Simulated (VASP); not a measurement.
# G0W0 gap of InP against strain, part 3 of 4

How does the quasiparticle gap of InP follow strain, and does the starting functional get the slope right? The cell is of the zinc-blende type, one of the forms listed for this formula. The start is a cell from a database of measured crystal structures.

VASP 6.6.1, plane waves and PAW; the level of theory is named at each step.

So far, quasiparticle gap on the mesh (eV): step 4 (G0W0) 1.49. Also gap on the k-mesh (eV): step 3 (empty bands) 1.15; step 5 (ground state of a strained cell, scale 0.94) 1.50.

The database entry behind the starting cell differs from later determinations by our own check (0.1 to 0.3 % short, probably kX units), so it need not match the best structure at ambient conditions.

### Step 7. G0W0, scale 0.94

This step: G0W0 on r2SCAN; plane waves and PAW (In_d_GW, P_GW) (VASP 6.6.1).

G0W0 on the strained cell, with unchanged settings.

The input, INCAR:

```
SYSTEM = InP
PREC = Accurate
ENCUT = 300
ISMEAR = 0
SIGMA = 0.01
LREAL = .FALSE.
METAGGA = R2SCAN
LASPH = .TRUE.
NBANDS = 216
ALGO = EVGW0
NELMGW = 1
ENCUTGW = 150
NOMEGA = 48
PRECFOCK = Fast
NBANDSGW = 24
LWAVE = .FALSE.
LCHARG = .FALSE.
```

The input, POSCAR:

```
InP
1.0
    0.0000000000      2.8706770916      2.8706770916
    2.8706770916      0.0000000000      2.8706770916
    2.8706770916      2.8706770916      0.0000000000
In P
1 1
Direct
    0.0000000000      0.0000000000      0.0000000000
    0.7500000000      0.7500000000      0.7500000000
```

The input, KPOINTS:

```
Automatic mesh
0
Gamma
6 6 6
0 0 0
```

PAW data sets: In_d_GW and P_GW (PBE family, release 64).

Launch:

```sh
> mpirun -np 8 vasp_std
```

What it wrote:

```text
[banner, memory and clock lines left out]
running    8 mpi-ranks, on    1 nodes
[...]
[... a notice as in an earlier step ...]

 [... a notice as in an earlier step ...]

 [... a notice as in an earlier step ...]

 LDA part: xc-table for (None), standard interpolation
 found WAVECAR, reading the header
 POSCAR, INCAR and KPOINTS ok, starting setup
[...]
reading WAVECAR
 the WAVECAR file was read successfully
 initial charge from wavefunction
 available memory per node:     65.76 GB, setting MAXMEM to     67338

 The Fermi energy was updated, please check that it is located mid-gap
 values below the HOMO (VB) or above the LUMO (CB) will cause erroneous energies
 E-fermi :   5.1185

 calculate exact exchange contribution
 the WAVEDER file was read successfully
energies w=
    0.000    0.000    0.543    0.000    1.084    0.000    1.621    0.000
    2.152    0.000    2.675    0.000    3.189    0.000    3.694    0.000
    4.189    0.000    4.676    0.000    5.154    0.000    5.623    0.000
[...]
total number of BLAS operations       6730.51 Gflops
NQ=  12   -0.3333    0.3333    0.0000,
|.........|.........|.........|.........|.........|.........|.........|.........
 performed      23834000 updates of chi_q(r,r)
 total number of BLAS operations       7349.25 Gflops
NQ=  13    0.5000    0.5000    0.0000,
|.........|.........|.........|.........|.........|.........|.........|.........
 performed      25115000 updates of chi_q(r,r)
 total number of BLAS operations       7719.42 Gflops
NQ=  14    0.5000    0.3333    0.1667,
|.........|.........|.........|.........|.........|.........|.........|.........
 performed      27993000 updates of chi_q(r,r)
 total number of BLAS operations       8640.51 Gflops
NQ=  15   -0.3333    0.3333    0.1667,
|.........|.........|.........|.........|.........|.........|.........|.........
 performed      30705000 updates of chi_q(r,r)
 total number of BLAS operations       9474.15 Gflops
NQ=  16   -0.3333    0.5000    0.1667,
|.........|.........|.........|.........|.........|.........|.........|.........
 performed      32950000 updates of chi_q(r,r)
 total number of BLAS operations      10207.30 Gflops
 resolving degeneracies of screened two electron integrals

 calculate QP shifts <psi_nk| G(iteration)W_0 |psi_nk>: iteration 1
 entering main loop
```

It took 5.4 min on 8 MPI ranks of Intel Xeon Platinum 8488C (Sapphire Rapids), shared host; peak memory 2.4 GiB.

From OUTCAR (step 7):

```text
 QP shifts <psi_nk| G(iteration)W_0 |psi_nk>: iteration 1
 for sc-GW calculations column KS-energies equals QP-energies in previous step
 and V_xc(KS)=  KS-energies - (<T + V_ion + V_H > + <T+V_H+V_ion>^1  + <V_x>^1)
 k-point   1 :       0.0000    0.0000    0.0000
  band No.  KS-energies  QP-energies   sigma(KS)   V_xc(KS)     V^pw_x(r,r')   Z            occupation Imag(sigma)
    ...
      6      -8.1001      -8.2216     -12.2559     -12.0681     -18.4784       0.6472       2.0000       0.9236
      7       4.3666       3.9154     -13.2189     -12.6329     -14.1618       0.7700       2.0000       0.0323
      8       4.3666       3.9154     -13.2189     -12.6329     -14.1618       0.7700       2.0000       0.0323
      9       4.3666       3.9154     -13.2189     -12.6329     -14.1618       0.7700       2.0000       0.0323
     10       5.8705       5.7963     -10.6270     -10.5329      -6.7186       0.7878       0.0000      -0.0325
     11       8.7812       8.8704      -9.9187     -10.0329      -5.6961       0.7814       0.0000      -0.0446
     12       8.7812       8.8704      -9.9187     -10.0329      -5.6961       0.7814       0.0000      -0.0446
     13       8.7812       8.8704      -9.9187     -10.0329      -5.6961       0.7814       0.0000      -0.0446
    ...

[... 2 parts as in an earlier step ...]

[... 1 further part left out ...]
[key lines of the parts left out:]
E-fermi :   5.1185
```

The gap is now 1.881 eV, +395 meV against the unstrained cell. Spin-orbit coupling is left out.

### Step 8. Ground state of a strained cell, scale 0.97

This step: r2SCAN; plane waves and PAW (In_d_GW, P_GW) (VASP 6.6.1).

The volume is scaled by 0.97, at the same cutoff, mesh and band count, and the chain is run again.

The input, INCAR:

```
SYSTEM = InP
PREC = Accurate
ENCUT = 300
EDIFF = 1E-08
NELM = 100
ISMEAR = 0
SIGMA = 0.01
LREAL = .FALSE.
ALGO = Normal
METAGGA = R2SCAN
LASPH = .TRUE.
NBANDS = 15
LORBIT = 11
LWAVE = .TRUE.
LCHARG = .FALSE.
KPAR = 8
```

The input, POSCAR:

```
InP
1.0
    0.0000000000      2.9008969659      2.9008969659
    2.9008969659      0.0000000000      2.9008969659
    2.9008969659      2.9008969659      0.0000000000
In P
1 1
Direct
    0.0000000000      0.0000000000      0.0000000000
    0.7500000000      0.7500000000      0.7500000000
```

KPOINTS is that of step 7.

Launch:

```sh
> mpirun -np 8 vasp_std
```

What it wrote:

```text
[... set-up lines as in an earlier step ...]
 entering main loop
       N       E                     dE             d eps       ncg     rms          rms(c)
DAV:   1     0.800086014495E+02    0.80009E+02   -0.62341E+03   603   0.184E+03
DAV:   2    -0.257759257264E+02   -0.10578E+03   -0.99893E+02   751   0.435E+02
DAV:   3    -0.361718463297E+02   -0.10396E+02   -0.10359E+02   783   0.125E+02
DAV:   4    -0.364981066698E+02   -0.32626E+00   -0.32614E+00   762   0.215E+01
[...]
DAV:  12    -0.322012176391E+02   -0.12500E-05   -0.36924E-06   845   0.231E-02    0.275E-03
DAV:  13    -0.322012175650E+02    0.74081E-07   -0.31802E-07   729   0.908E-03    0.667E-04
DAV:  14    -0.322012175692E+02   -0.42137E-08   -0.37835E-08   741   0.346E-03
   1 F= -.32201218E+02 E0= -.32201218E+02  d E =-.292301E-29
 writing wavefunctions
```

Wall time 12 s (8 MPI ranks); peak memory 1.2 GiB; 81 s of CPU time.

OUTCAR, selected parts (step 8):

```text
  Total        1.1485025      1.1485025      1.1485025      0.0000000     -0.0000000      0.0000000
  in kB       37.6890884     37.6890884     37.6890884      0.0000000     -0.0000000      0.0000000
  external PRESSURE =      37.6890884 kB  Pullay stress =       0.0000000 kB

 POSITION                                       TOTAL-FORCE (eV/Angst)
 -----------------------------------------------------------------------------------
      0.00000      0.00000      0.00000         0.000000      0.000000      0.000000
      4.35135      4.35135      4.35135        -0.000000     -0.000000     -0.000000
 -----------------------------------------------------------------------------------
    total drift:                               -0.000028     -0.000028     -0.000028

  FREE ENERGIE OF THE ION-ELECTRON SYSTEM (eV)
  ---------------------------------------------------
  free  energy   TOTEN  =       -32.2012175692 eV

  energy  without entropy=      -32.2012175692  energy(sigma->0) =      -32.20121757

[... 1 part as in an earlier step ...]

[... 2 further parts left out ...]
[key lines of the parts left out:]
E-fermi :   4.1196
```

The run ends at a pressure of 3.77 GPa.

### Step 9. Empty bands, scale 0.97

The empty bands are made again, for the run that follows.

The input, INCAR:

```
SYSTEM = InP
PREC = Accurate
ENCUT = 300
ISMEAR = 0
SIGMA = 0.01
LREAL = .FALSE.
METAGGA = R2SCAN
LASPH = .TRUE.
NBANDS = 216
ALGO = Exact
NELM = 1
LWAVE = .TRUE.
LCHARG = .FALSE.
LOPTICS = .TRUE.
NEDOS = 1000
CSHIFT = 0.1
```

POSCAR is that of step 8.

KPOINTS is that of step 8.

Launch:

```sh
> mpirun -np 8 vasp_std
```

What it wrote:

```text
[... set-up lines as in an earlier step ...]
 entering main loop
       N       E                     dE             d eps       ncg     rms          rms(c)
DIA:   1    -0.322012175887E+02   -0.32201E+02    0.00000E+00     0   0.000E+00
   1 F= -.32201218E+02 E0= -.32201218E+02  d E =-.602354E-97
 writing wavefunctions
 optical routines
 imaginary and real dielectric function
 direction            1
 direction            2
 direction            3
```

Run time: 9.8 s. Hardware: 8 MPI ranks; peak memory 1.1 GiB.

From OUTCAR (step 9):

```text
  Total        1.1500046      1.1500046      1.1500046      0.0000000      0.0000000      0.0000000
  in kB       37.7383788     37.7383788     37.7383788      0.0000000      0.0000000      0.0000000
  external PRESSURE =      37.7383788 kB  Pullay stress =       0.0000000 kB

 POSITION                                       TOTAL-FORCE (eV/Angst)
 -----------------------------------------------------------------------------------
      0.00000      0.00000      0.00000        -0.000000     -0.000000     -0.000000
      4.35135      4.35135      4.35135         0.000000      0.000000      0.000000
 -----------------------------------------------------------------------------------
    total drift:                               -0.000028     -0.000028     -0.000028

  FREE ENERGIE OF THE ION-ELECTRON SYSTEM (eV)
  ---------------------------------------------------
  free  energy   TOTEN  =       -32.2012175887 eV

  energy  without entropy=      -32.2012175887  energy(sigma->0) =      -32.20121759

[... 2 parts as in an earlier step ...]

[... 1 further part left out ...]
[key lines of the parts left out:]
E-fermi :   4.1895
```

### Step 10. G0W0, scale 0.97

This step: G0W0 on r2SCAN; plane waves and PAW (In_d_GW, P_GW) (VASP 6.6.1).

The input, INCAR:

```
SYSTEM = InP
PREC = Accurate
ENCUT = 300
ISMEAR = 0
SIGMA = 0.01
LREAL = .FALSE.
METAGGA = R2SCAN
LASPH = .TRUE.
NBANDS = 216
ALGO = EVGW0
NELMGW = 1
ENCUTGW = 150
NOMEGA = 48
PRECFOCK = Fast
NBANDSGW = 24
LWAVE = .FALSE.
LCHARG = .FALSE.
```

POSCAR is that of step 9.

KPOINTS is that of step 9.

Launch:

```sh
> mpirun -np 8 vasp_std
```

What it wrote:

```text
[banner, memory and clock lines left out]
running    8 mpi-ranks, on    1 nodes
[...]
[... a notice as in an earlier step ...]

 [... a notice as in an earlier step ...]

 [... a notice as in an earlier step ...]

 LDA part: xc-table for (None), standard interpolation
 found WAVECAR, reading the header
 POSCAR, INCAR and KPOINTS ok, starting setup
[...]
reading WAVECAR
 the WAVECAR file was read successfully
 initial charge from wavefunction
 available memory per node:     65.29 GB, setting MAXMEM to     66859

 The Fermi energy was updated, please check that it is located mid-gap
 values below the HOMO (VB) or above the LUMO (CB) will cause erroneous energies
 E-fermi :   4.7048

 calculate exact exchange contribution
 the WAVEDER file was read successfully
energies w=
    0.000    0.000    0.533    0.000    1.064    0.000    1.591    0.000
    2.112    0.000    2.625    0.000    3.130    0.000    3.625    0.000
    4.112    0.000    4.589    0.000    5.058    0.000    5.519    0.000
[...]
total number of BLAS operations       7041.89 Gflops
NQ=  12   -0.3333    0.3333    0.0000,
|.........|.........|.........|.........|.........|.........|.........|.........
 performed      23834000 updates of chi_q(r,r)
 total number of BLAS operations       7845.70 Gflops
NQ=  13    0.5000    0.5000    0.0000,
|.........|.........|.........|.........|.........|.........|.........|.........
 performed      25115000 updates of chi_q(r,r)
 total number of BLAS operations       8280.84 Gflops
NQ=  14    0.5000    0.3333    0.1667,
|.........|.........|.........|.........|.........|.........|.........|.........
 performed      27993000 updates of chi_q(r,r)
 total number of BLAS operations       9258.02 Gflops
NQ=  15   -0.3333    0.3333    0.1667,
|.........|.........|.........|.........|.........|.........|.........|.........
 performed      30705000 updates of chi_q(r,r)
 total number of BLAS operations      10143.48 Gflops
NQ=  16   -0.3333    0.5000    0.1667,
|.........|.........|.........|.........|.........|.........|.........|.........
 performed      32950000 updates of chi_q(r,r)
 total number of BLAS operations      10920.84 Gflops
 resolving degeneracies of screened two electron integrals

 calculate QP shifts <psi_nk| G(iteration)W_0 |psi_nk>: iteration 1
 entering main loop
```

Wall time 5.6 min (8 MPI ranks); peak memory 2.5 GiB; 40 min of CPU time.

Parts of OUTCAR (step 10):

```text
 QP shifts <psi_nk| G(iteration)W_0 |psi_nk>: iteration 1
 for sc-GW calculations column KS-energies equals QP-energies in previous step
 and V_xc(KS)=  KS-energies - (<T + V_ion + V_H > + <T+V_H+V_ion>^1  + <V_x>^1)
 k-point   1 :       0.0000    0.0000    0.0000
  band No.  KS-energies  QP-energies   sigma(KS)   V_xc(KS)     V^pw_x(r,r')   Z            occupation Imag(sigma)
    ...
      6      -8.1849      -8.2822     -12.1659     -12.0138     -18.3728       0.6395       2.0000       0.8969
      7       4.0431       3.6057     -13.0998     -12.5286     -14.0453       0.7658       2.0000       0.0322
      8       4.0431       3.6057     -13.0998     -12.5286     -14.0453       0.7658       2.0000       0.0322
      9       4.0431       3.6057     -13.0998     -12.5286     -14.0453       0.7658       2.0000       0.0322
     10       5.3665       5.2907     -10.6348     -10.5382      -6.8129       0.7846       0.0000      -0.0339
     11       8.4656       8.5454      -9.8256      -9.9282      -5.6056       0.7771       0.0000      -0.0481
     12       8.4656       8.5454      -9.8256      -9.9282      -5.6056       0.7771       0.0000      -0.0481
     13       8.4656       8.5454      -9.8256      -9.9282      -5.6056       0.7771       0.0000      -0.0481
    ...

[... 2 parts as in an earlier step ...]

[... 1 further part left out ...]
[key lines of the parts left out:]
E-fermi :   4.7048
```

The gap is now 1.685 eV, +199 meV against the unstrained cell. Spin-orbit coupling is left out.

### Step 11. Ground state of a strained cell, scale 1.03

This step: r2SCAN; plane waves and PAW (In_d_GW, P_GW) (VASP 6.6.1).

The volume is scaled by 1.03, at the same cutoff, mesh and band count, and the chain is run again.

The input, INCAR:

```
SYSTEM = InP
PREC = Accurate
ENCUT = 300
EDIFF = 1E-08
NELM = 100
ISMEAR = 0
SIGMA = 0.01
LREAL = .FALSE.
ALGO = Normal
METAGGA = R2SCAN
LASPH = .TRUE.
NBANDS = 15
LORBIT = 11
LWAVE = .TRUE.
LCHARG = .FALSE.
KPAR = 8
```

The input, POSCAR:

```
InP
1.0
    0.0000000000      2.9595167386      2.9595167386
    2.9595167386      0.0000000000      2.9595167386
    2.9595167386      2.9595167386      0.0000000000
In P
1 1
Direct
    0.0000000000      0.0000000000      0.0000000000
    0.7500000000      0.7500000000      0.7500000000
```

KPOINTS is that of step 10.

Launch:

```sh
> mpirun -np 8 vasp_std
```

What it wrote:

```text
[... set-up lines as in an earlier step ...]
 entering main loop
       N       E                     dE             d eps       ncg     rms          rms(c)
DAV:   1     0.771402591485E+02    0.77140E+02   -0.61934E+03   594   0.171E+03
DAV:   2    -0.260896103650E+02   -0.10323E+03   -0.94521E+02   760   0.427E+02
DAV:   3    -0.359914224807E+02   -0.99018E+01   -0.98376E+01   797   0.120E+02
DAV:   4    -0.365263196944E+02   -0.53490E+00   -0.53477E+00   747   0.257E+01
[...]
DAV:  15    -0.322346805173E+02   -0.97470E-07   -0.99790E-09   548   0.410E-03    0.177E-04
DAV:  16    -0.322346804604E+02    0.56956E-07   -0.24840E-09   527   0.147E-03    0.466E-05
DAV:  17    -0.322346804573E+02    0.30941E-08   -0.10948E-09   520   0.459E-04
   1 F= -.32234680E+02 E0= -.32234680E+02  d E =-.460600E-14
 writing wavefunctions
```

Elapsed: 16 s, on 8 MPI ranks; peak memory 1.1 GiB; 1.8 min of CPU time.

OUTCAR, selected parts (step 11):

```text
  Total       -0.2463654     -0.2463654     -0.2463654      0.0000000      0.0000000     -0.0000000
  in kB       -7.6137390     -7.6137390     -7.6137390      0.0000000      0.0000000     -0.0000000
  external PRESSURE =      -7.6137390 kB  Pullay stress =       0.0000000 kB

 POSITION                                       TOTAL-FORCE (eV/Angst)
 -----------------------------------------------------------------------------------
      0.00000      0.00000      0.00000         0.000000      0.000000      0.000000
      4.43928      4.43928      4.43928        -0.000000     -0.000000     -0.000000
 -----------------------------------------------------------------------------------
    total drift:                               -0.000036     -0.000036     -0.000036

  FREE ENERGIE OF THE ION-ELECTRON SYSTEM (eV)
  ---------------------------------------------------
  free  energy   TOTEN  =       -32.2346804573 eV

  energy  without entropy=      -32.2346804573  energy(sigma->0) =      -32.23468046

[... 1 part as in an earlier step ...]

[... 2 further parts left out ...]
[key lines of the parts left out:]
E-fermi :   3.5076
```

The run ends at a pressure of -0.76 GPa.

### Step 12. Empty bands, scale 1.03

The empty bands are made again, for the run that follows.

The input, INCAR:

```
SYSTEM = InP
PREC = Accurate
ENCUT = 300
ISMEAR = 0
SIGMA = 0.01
LREAL = .FALSE.
METAGGA = R2SCAN
LASPH = .TRUE.
NBANDS = 216
ALGO = Exact
NELM = 1
LWAVE = .TRUE.
LCHARG = .FALSE.
LOPTICS = .TRUE.
NEDOS = 1000
CSHIFT = 0.1
```

POSCAR is that of step 11.

KPOINTS is that of step 11.

Launch:

```sh
> mpirun -np 8 vasp_std
```

What it wrote:

```text
[... set-up lines as in an earlier step ...]
 entering main loop
       N       E                     dE             d eps       ncg     rms          rms(c)
DIA:   1    -0.322346804600E+02   -0.32235E+02    0.00000E+00     0   0.000E+00
   1 F= -.32234680E+02 E0= -.32234680E+02  d E =-.257438E-99
 writing wavefunctions
 optical routines
 imaginary and real dielectric function
 direction            1
 direction            2
 direction            3
```

The job ended after 10 s (8 MPI ranks; peak memory 1.1 GiB).

Parts of OUTCAR (step 12):

```text
  Total       -0.2462541     -0.2462541     -0.2462541      0.0000000      0.0000000      0.0000000
  in kB       -7.6102983     -7.6102983     -7.6102983      0.0000000      0.0000000      0.0000000
  external PRESSURE =      -7.6102983 kB  Pullay stress =       0.0000000 kB

 POSITION                                       TOTAL-FORCE (eV/Angst)
 -----------------------------------------------------------------------------------
      0.00000      0.00000      0.00000        -0.000000     -0.000000      0.000000
      4.43928      4.43928      4.43928         0.000000      0.000000     -0.000000
 -----------------------------------------------------------------------------------
    total drift:                               -0.000036     -0.000036     -0.000036

  FREE ENERGIE OF THE ION-ELECTRON SYSTEM (eV)
  ---------------------------------------------------
  free  energy   TOTEN  =       -32.2346804600 eV

  energy  without entropy=      -32.2346804600  energy(sigma->0) =      -32.23468046

[... 2 parts as in an earlier step ...]

[... 1 further part left out ...]
[key lines of the parts left out:]
E-fermi :   3.6074
```

(Part 3 of 4 ends here.)

[Lines on the potential files, build, host, timing and source positions are cut from VASP's logs without a mark.]

[Logs are printed without paths, hosts, clocks, repeated set-up lines and the standing remarks that a program may print on its own settings, such as how far it seeks lower states.]

[Hosts, paths, dates, database ids (printed as entryN), source tags and the programs' standing remarks are cut or masked in the printed files.]

[Pressures printed for these runs are not shown converged in the cutoff: they can be off by several GPa and have the wrong sign.]

[In band tables of VASP the shares of atoms and orbitals are scaled to a sum of 1 inside the atoms' spheres.]
